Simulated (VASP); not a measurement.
# Pb (P6_3/mmc) in VASP: single point with LDA

Aim: the single point of Pb with LDA.

All numbers are computed with VASP 6.6.1; they aren't measurements. Logs are shortened: lines on timing, memory, paths and dates and some standing lists are left out, and cuts for length are marked.

## 1. The cell of the first run

It takes space group P6_3/mmc (No. 194, hexagonal). Conventional cell: a = 3.409 Å, b = 3.409 Å, c = 5.476 Å, α = 90.00°, β = 90.00°, γ = 120.00°. Within 4.4 Å of Pb (site symmetry -6m2) lie 12 Pb at 3.37 to 3.41 Å.

This isn't the form of Pb at room conditions, which is fcc.

## 2. Single point, LDA, non-collinear spin, zero start, spin-orbit coupling

Contents of INCAR:

```
ALGO = Normal ; EDIFF = 1E-6
ENCUT = 520 ; GGA_COMPAT = F
ISIF = 2 ; ISMEAR = -1
LASPH = T ; LCHARG = T
LORBIT = 11 ; LORBMOM = T
LREAL = F ; LSORBIT = T
LVHAR = T ; LWAVE = F
MAGMOM = 0 0 0 0 0 0 ; NBANDS = 40
NELM = 150 ; PREC = Accurate
SIGMA = 0.05
```

Contents of KPOINTS:

```
k-points
0
Gamma
  7 7 4
```

Contents of POSCAR:

```
Pb
1.0
    3.4089596600      0.0000000000      0.0000000000
   -1.7044798300      2.9522456600      0.0000000000
    0.0000000000      0.0000000000      5.4758863500
Pb
2
Direct
    0.3333333333      0.6666666667      0.2500000000
    0.6666666667      0.3333333333      0.7500000000
```

Potentials or basis: VASP PAW LDA potentials, release 64 (Pb_d).

On the command line:

```
$ cat potpaw_LDA.64/Pb_d/POTCAR > POTCAR
$ mpirun -np 1 vasp_ncl > vasp.out
```

OUTCAR:

```text
EDIFF = 1E-6
   ENCUT = 520
   ISIF = 2
   ISMEAR = -1
   LASPH = T
   LORBIT = 11
   LREAL = F
   LSORBIT = T
   NELM = 150
   PREC = Accurate

 ion  position               nearest neighbor table
   1  0.333  0.667  0.250-   2 3.37   2 3.37   2 3.37   2 3.37   2 3.37   2 3.37
   2  0.667  0.333  0.750-   1 3.37   1 3.37   1 3.37   1 3.37   1 3.37   1 3.37

  LATTYP: Found a hexagonal cell.
 ALAT       =     3.4089596600
 C/A-ratio  =     1.6063218390

  Lattice vectors:

 A1 = (   3.4089596600,   0.0000000000,   0.0000000000)
 A2 = (  -1.7044798300,   2.9522456600,   0.0000000000)
 A3 = (   0.0000000000,   0.0000000000,   5.4758863500)

Analysis of symmetry for initial positions (statically):
=====================================================================
 Subroutine PRICEL returns:
 Original cell was already a primitive cell.

 Routine SETGRP: Setting up the symmetry group for a
 hexagonal supercell.

 Subroutine GETGRP returns: Found 24 space group operations
 (whereof 12 operations were pure point group operations)
 out of a pool of 24 trial point group operations.

The static configuration has the point symmetry D_3d.
 The point group associated with its full space group is D_6h.

Analysis of symmetry for dynamics (positions and initial velocities):
=====================================================================
 Subroutine PRICEL returns:
 Original cell was already a primitive cell.

 Routine SETGRP: Setting up the symmetry group for a
 hexagonal supercell.

 Subroutine GETGRP returns: Found 24 space group operations
 (whereof 12 operations were pure point group operations)
 out of a pool of 24 trial point group operations.

The dynamic configuration has the point symmetry D_3d.
 The point group associated with its full space group is D_6h.

Analysis of structural, dynamic, and magnetic symmetry:
=====================================================================
 Subroutine PRICEL returns:
 Original cell was already a primitive cell.

 Routine SETGRP: Setting up the symmetry group for a
 hexagonal supercell.

 Subroutine GETGRP returns: Found 24 space group operations
 (whereof 12 operations were pure point group operations)
 out of a pool of 24 trial point group operations.

The overall configuration has the point symmetry D_3d.
 The point group associated with its full space group is D_6h.

 Subroutine INISYM returns: Found 24 space group operations
 (whereof 12 operations are pure point group operations),
 and found     1 'primitive' translations

----------------------------------------------------------------------------------------

                                     Primitive cell

  volume of cell :      55.1098

  direct lattice vectors                    reciprocal lattice vectors
     3.408959660  0.000000000  0.000000000     0.293344627  0.169362600  0.000000000
    -1.704479830  2.952245660  0.000000000     0.000000000  0.338725199  0.000000000
     0.000000000  0.000000000  5.475886350     0.000000000  0.000000000  0.182618838

  length of vectors
     3.408959660  3.408959655  5.475886350     0.338725199  0.338725199  0.182618838

  position of ions in fractional coordinates (direct lattice)
     0.333333333  0.666666667  0.250000000
     0.666666667  0.333333333  0.750000000

  ion indices of the primitive-cell ions
   primitive index   ion index
                 1           1
                 2           2

----------------------------------------------------------------------------------------

 KPOINTS: k-points

Automatic generation of k-mesh.
 Grid dimensions read from file:
 generate k-points for:    7    7    4

 Generating k-lattice:

  Cartesian coordinates                     Fractional coordinates (reciprocal lattice)
     0.041906375  0.024194657  0.000000000     0.142857143 -0.000000000  0.000000000
     0.000000000  0.048389314  0.000000000     0.000000000  0.142857143  0.000000000
     0.000000000  0.000000000  0.045654709     0.000000000  0.000000000  0.250000000

  Length of vectors
     0.048389314  0.048389314  0.045654709

  Shift w.r.t. Gamma in fractional coordinates (k-lattice)
     0.000000000  0.000000000  0.000000000

 Subroutine IBZKPT returns following result:
 ===========================================

 Found     24 irreducible k-points:

 Following reciprocal coordinates:
            Coordinates               Weight
  0.000000  0.000000  0.000000      1.000000
  0.142857 -0.000000  0.000000      6.000000
  0.285714  0.000000  0.000000      6.000000
  0.428571 -0.000000  0.000000      6.000000
  0.142857  0.142857  0.000000      6.000000
  0.285714  0.142857  0.000000     12.000000
[... 43 lines left out ...]
   ISYM   =      2    0-nonsym 1-usesym 2-fastsym
   POTIM  = 0.5000    time-step for ionic-motion
   TEBEG  =    0.0;   TEEND  =   0.0 temperature during run
   PSTRESS=    0.0 pullay stress
   NELECT =      28.0000    total number of electrons
   NUPDOWN=      -1.0000    fix difference up-down
   EMIN   =  10.00;   EMAX   =-10.00  energy-range for DOS
   EFERMI =   0.00;   METHOD = LEGACY
   ISMEAR =    -1;   SIGMA  =   0.05  broadening in eV -4-tet -1-fermi 0-gaus
   EFERMI_NEDOS =   21; number of points for ismear=-14 and -15
   IALGO  =     38    algorithm
   IMIX   =      4    mixing-type and parameters
     AMIX     =   0.40;   BMIX     =  1.00
     AMIX_MAG =   1.60;   BMIX_MAG =  1.00
  volume/ion in A,a.u.               =      27.55       185.95
  Fermi-wavevector in a.u.,A,eV,Ry     =   1.306325  2.468596 23.218139  1.706485
  Thomas-Fermi vector in A             =   2.437135
   LORBIT       =     11    0 simple, 1 ext, 2 COOP (PROOUT), +10 PAW based schemes
   GGA     = CA    functional components
   LHFCALC =     F    Hartree Fock is set to
   AEXX    =    0.0000 exact exchange contribution
   IVDW    =     0    specifies the selected vdW correction
   LEPSILON=     F    determine dielectric tensor
   LRPA    =     F    only Hartree local field effects (RPA)
  energy-cutoff  :      520.00
  volume of cell :       55.11
 maximum number of plane-waves:      3016
 NGX is ok and might be reduce to    28
   NGX = 13   NGY = 13   NGZ = 21

 number of electron      27.9999996 magnetization      -0.0000000      0.0000000      0.0000000

 number of electron      27.9999996 magnetization      -0.0000000      0.0000000     -0.0000000

 number of electron      27.9999996 magnetization      -0.0000000     -0.0000000     -0.0000000

 number of electron      27.9999996 magnetization       0.0000000      0.0000000      0.0000000

 Free energy of the ion-electron system (eV)
  ---------------------------------------------------
  ext. energy  EPLUGINS =         0.00000000
  ---------------------------------------------------
  free energy    TOTEN  =        -9.57883343 eV

  energy without entropy =       -9.57226205  energy(sigma->0) =       -9.57554774

 E-fermi :   8.1879     XC(G=0): -10.9100

 val. band max:        8.1089377837   @ k =   0.2857   0.2857   0.0000
 cond. band min:       8.3339402125   @ k =   0.1429   0.1429   0.5000
 fundamental gap:      0.2250024289
 Fermi energy:         8.1878941058

 k-point     1 :       0.0000    0.0000    0.0000
  band No.  band energies     occupation
      1     -10.3691      1.00000
      2     -10.3691      1.00000
      3     -10.3621      1.00000
      4     -10.3621      1.00000
      5     -10.3468      1.00000
      6     -10.3468      1.00000
[... 1021 lines left out ...]
     39      17.6871      0.00000
     40      17.6871      0.00000

------------------------ aborting loop because EDIFF is reached ----------------------------------------

  FORCE on cell =-STRESS in cart. coord.  units (eV):
  Direction    XX          YY          ZZ          XY          YZ          ZX
  --------------------------------------------------------------------------------------
  -------------------------------------------------------------------------------------
  Total        1.0164342      1.0164342      0.7246597      0.0000000     -0.0000000      0.0000000
  in kB       29.5502439     29.5502438     21.0676398      0.0000000     -0.0000000      0.0000000
  external PRESSURE =      26.7227092 kB  Pullay stress =       0.0000000 kB

 VOLUME and BASIS-vectors are now :
 -----------------------------------------------------------------------------
  energy-cutoff  :      520.00
  volume of cell :       55.11
      direct lattice vectors                 reciprocal lattice vectors
     3.408959660  0.000000000  0.000000000     0.293344627  0.169362600  0.000000000
    -1.704479830  2.952245660  0.000000000     0.000000000  0.338725199  0.000000000
     0.000000000  0.000000000  5.475886350     0.000000000  0.000000000  0.182618838

 POSITION                                       TOTAL-FORCE (eV/Angst)
 -----------------------------------------------------------------------------------
     -0.00000      1.96816      1.36897        -0.000000      0.000000      0.000000
      1.70448      0.98408      4.10691         0.000000     -0.000000      0.000000
 -----------------------------------------------------------------------------------
    total drift:                               -0.000000      0.000000     -0.000000

  FREE ENERGIE OF THE ION-ELECTRON SYSTEM (eV)
  ---------------------------------------------------
  free  energy   TOTEN  =        -9.5788334320 eV

  energy  without entropy=       -9.5722620503  energy(sigma->0) =       -9.57554774

 orbital moment (x)

 # of ion     p       d       tot
 ----------------------------------------
  1         0.000  -0.000   0.000
  2         0.000   0.000   0.000
 ----------------------------------------
            0.000   0.000   0.000

 orbital moment (y)

 # of ion     p       d       tot
 ----------------------------------------
  1         0.000   0.000   0.000
  2         0.000  -0.000   0.000
 ----------------------------------------
            0.000   0.000   0.000

 orbital moment (z)

 # of ion     p       d       tot
 ----------------------------------------
  1         0.000   0.000   0.000
  2         0.000   0.000   0.000
 ----------------------------------------
            0.000   0.000   0.000

 Spin-Orbit-Coupling matrix elements

 Ion:    1  E_soc:     -1.1580608
 l=   1
     0.0000000    -0.1233962    -0.1253827
    -0.1233962     0.0000000    -0.1233962
    -0.1253827    -0.1233962     0.0000000
 l=   2
     0.0000000    -0.0137284     0.0000000    -0.0137284    -0.0553141
    -0.0137284     0.0000000    -0.0414316    -0.0137644    -0.0137284
     0.0000000    -0.0414316     0.0000000    -0.0414316     0.0000000
    -0.0137284    -0.0137644    -0.0414316     0.0000000    -0.0137284
    -0.0553141    -0.0137284     0.0000000    -0.0137284     0.0000000
 l=   3
     0.0000000     0.0000000     0.0000000     0.0000000     0.0000000     0.0000000     0.0000000
     0.0000000     0.0000000     0.0000000     0.0000000     0.0000000     0.0000000     0.0000000
     0.0000000     0.0000000     0.0000000     0.0000000     0.0000000     0.0000000     0.0000000
     0.0000000     0.0000000     0.0000000     0.0000000     0.0000000     0.0000000     0.0000000
     0.0000000     0.0000000     0.0000000     0.0000000     0.0000000     0.0000000     0.0000000
     0.0000000     0.0000000     0.0000000     0.0000000     0.0000000     0.0000000     0.0000000
     0.0000000     0.0000000     0.0000000     0.0000000     0.0000000     0.0000000     0.0000000

 Ion:    2  E_soc:     -1.1580608
 l=   1
     0.0000000    -0.1233962    -0.1253827
    -0.1233962     0.0000000    -0.1233962
    -0.1253827    -0.1233962     0.0000000
 l=   2
     0.0000000    -0.0137284     0.0000000    -0.0137284    -0.0553141
    -0.0137284     0.0000000    -0.0414316    -0.0137644    -0.0137284
     0.0000000    -0.0414316     0.0000000    -0.0414316     0.0000000
    -0.0137284    -0.0137644    -0.0414316     0.0000000    -0.0137284
    -0.0553141    -0.0137284     0.0000000    -0.0137284     0.0000000
 l=   3
     0.0000000     0.0000000     0.0000000     0.0000000     0.0000000     0.0000000     0.0000000
     0.0000000     0.0000000     0.0000000     0.0000000     0.0000000     0.0000000     0.0000000
     0.0000000     0.0000000     0.0000000     0.0000000     0.0000000     0.0000000     0.0000000
     0.0000000     0.0000000     0.0000000     0.0000000     0.0000000     0.0000000     0.0000000
     0.0000000     0.0000000     0.0000000     0.0000000     0.0000000     0.0000000     0.0000000
     0.0000000     0.0000000     0.0000000     0.0000000     0.0000000     0.0000000     0.0000000
     0.0000000     0.0000000     0.0000000     0.0000000     0.0000000     0.0000000     0.0000000

 total charge

# of ion       s       p       d       tot
------------------------------------------
    1        1.393   0.817   9.813  12.022
    2        1.393   0.817   9.813  12.022
--------------------------------------------------
tot          2.785   1.633  19.626  24.044

 magnetization (x)

# of ion       s       p       d       tot
------------------------------------------
    1        0.000   0.000   0.000   0.000
    2        0.000   0.000   0.000   0.000
--------------------------------------------------
tot          0.000   0.000   0.000   0.000

 magnetization (y)

# of ion       s       p       d       tot
------------------------------------------
    1        0.000   0.000   0.000   0.000
    2        0.000  -0.000   0.000  -0.000
--------------------------------------------------
tot          0.000  -0.000   0.000  -0.000

 magnetization (z)

# of ion       s       p       d       tot
------------------------------------------
    1        0.000   0.000   0.000   0.000
    2        0.000   0.000   0.000   0.000
--------------------------------------------------
tot          0.000   0.000   0.000   0.000
```

It took 80 s on 1 thread of Intel Xeon Platinum 8259CL at 2.50GHz (Skylake/Cascade Lake), shared host; peak memory 0.27 GiB.

Results:

```yaml
Free_energy: -9.5788 eV
Pressure: 2.7 GPa
Net_moment: 0.00 μB per cell
Valence_electrons_inside_the_program's_atomic_spheres: Pb 12.02
```

Moments on the atoms (μB; x, y, z):
```
Pb  0.00 0.00 0.00
Pb  0.00 0.00 0.00
```
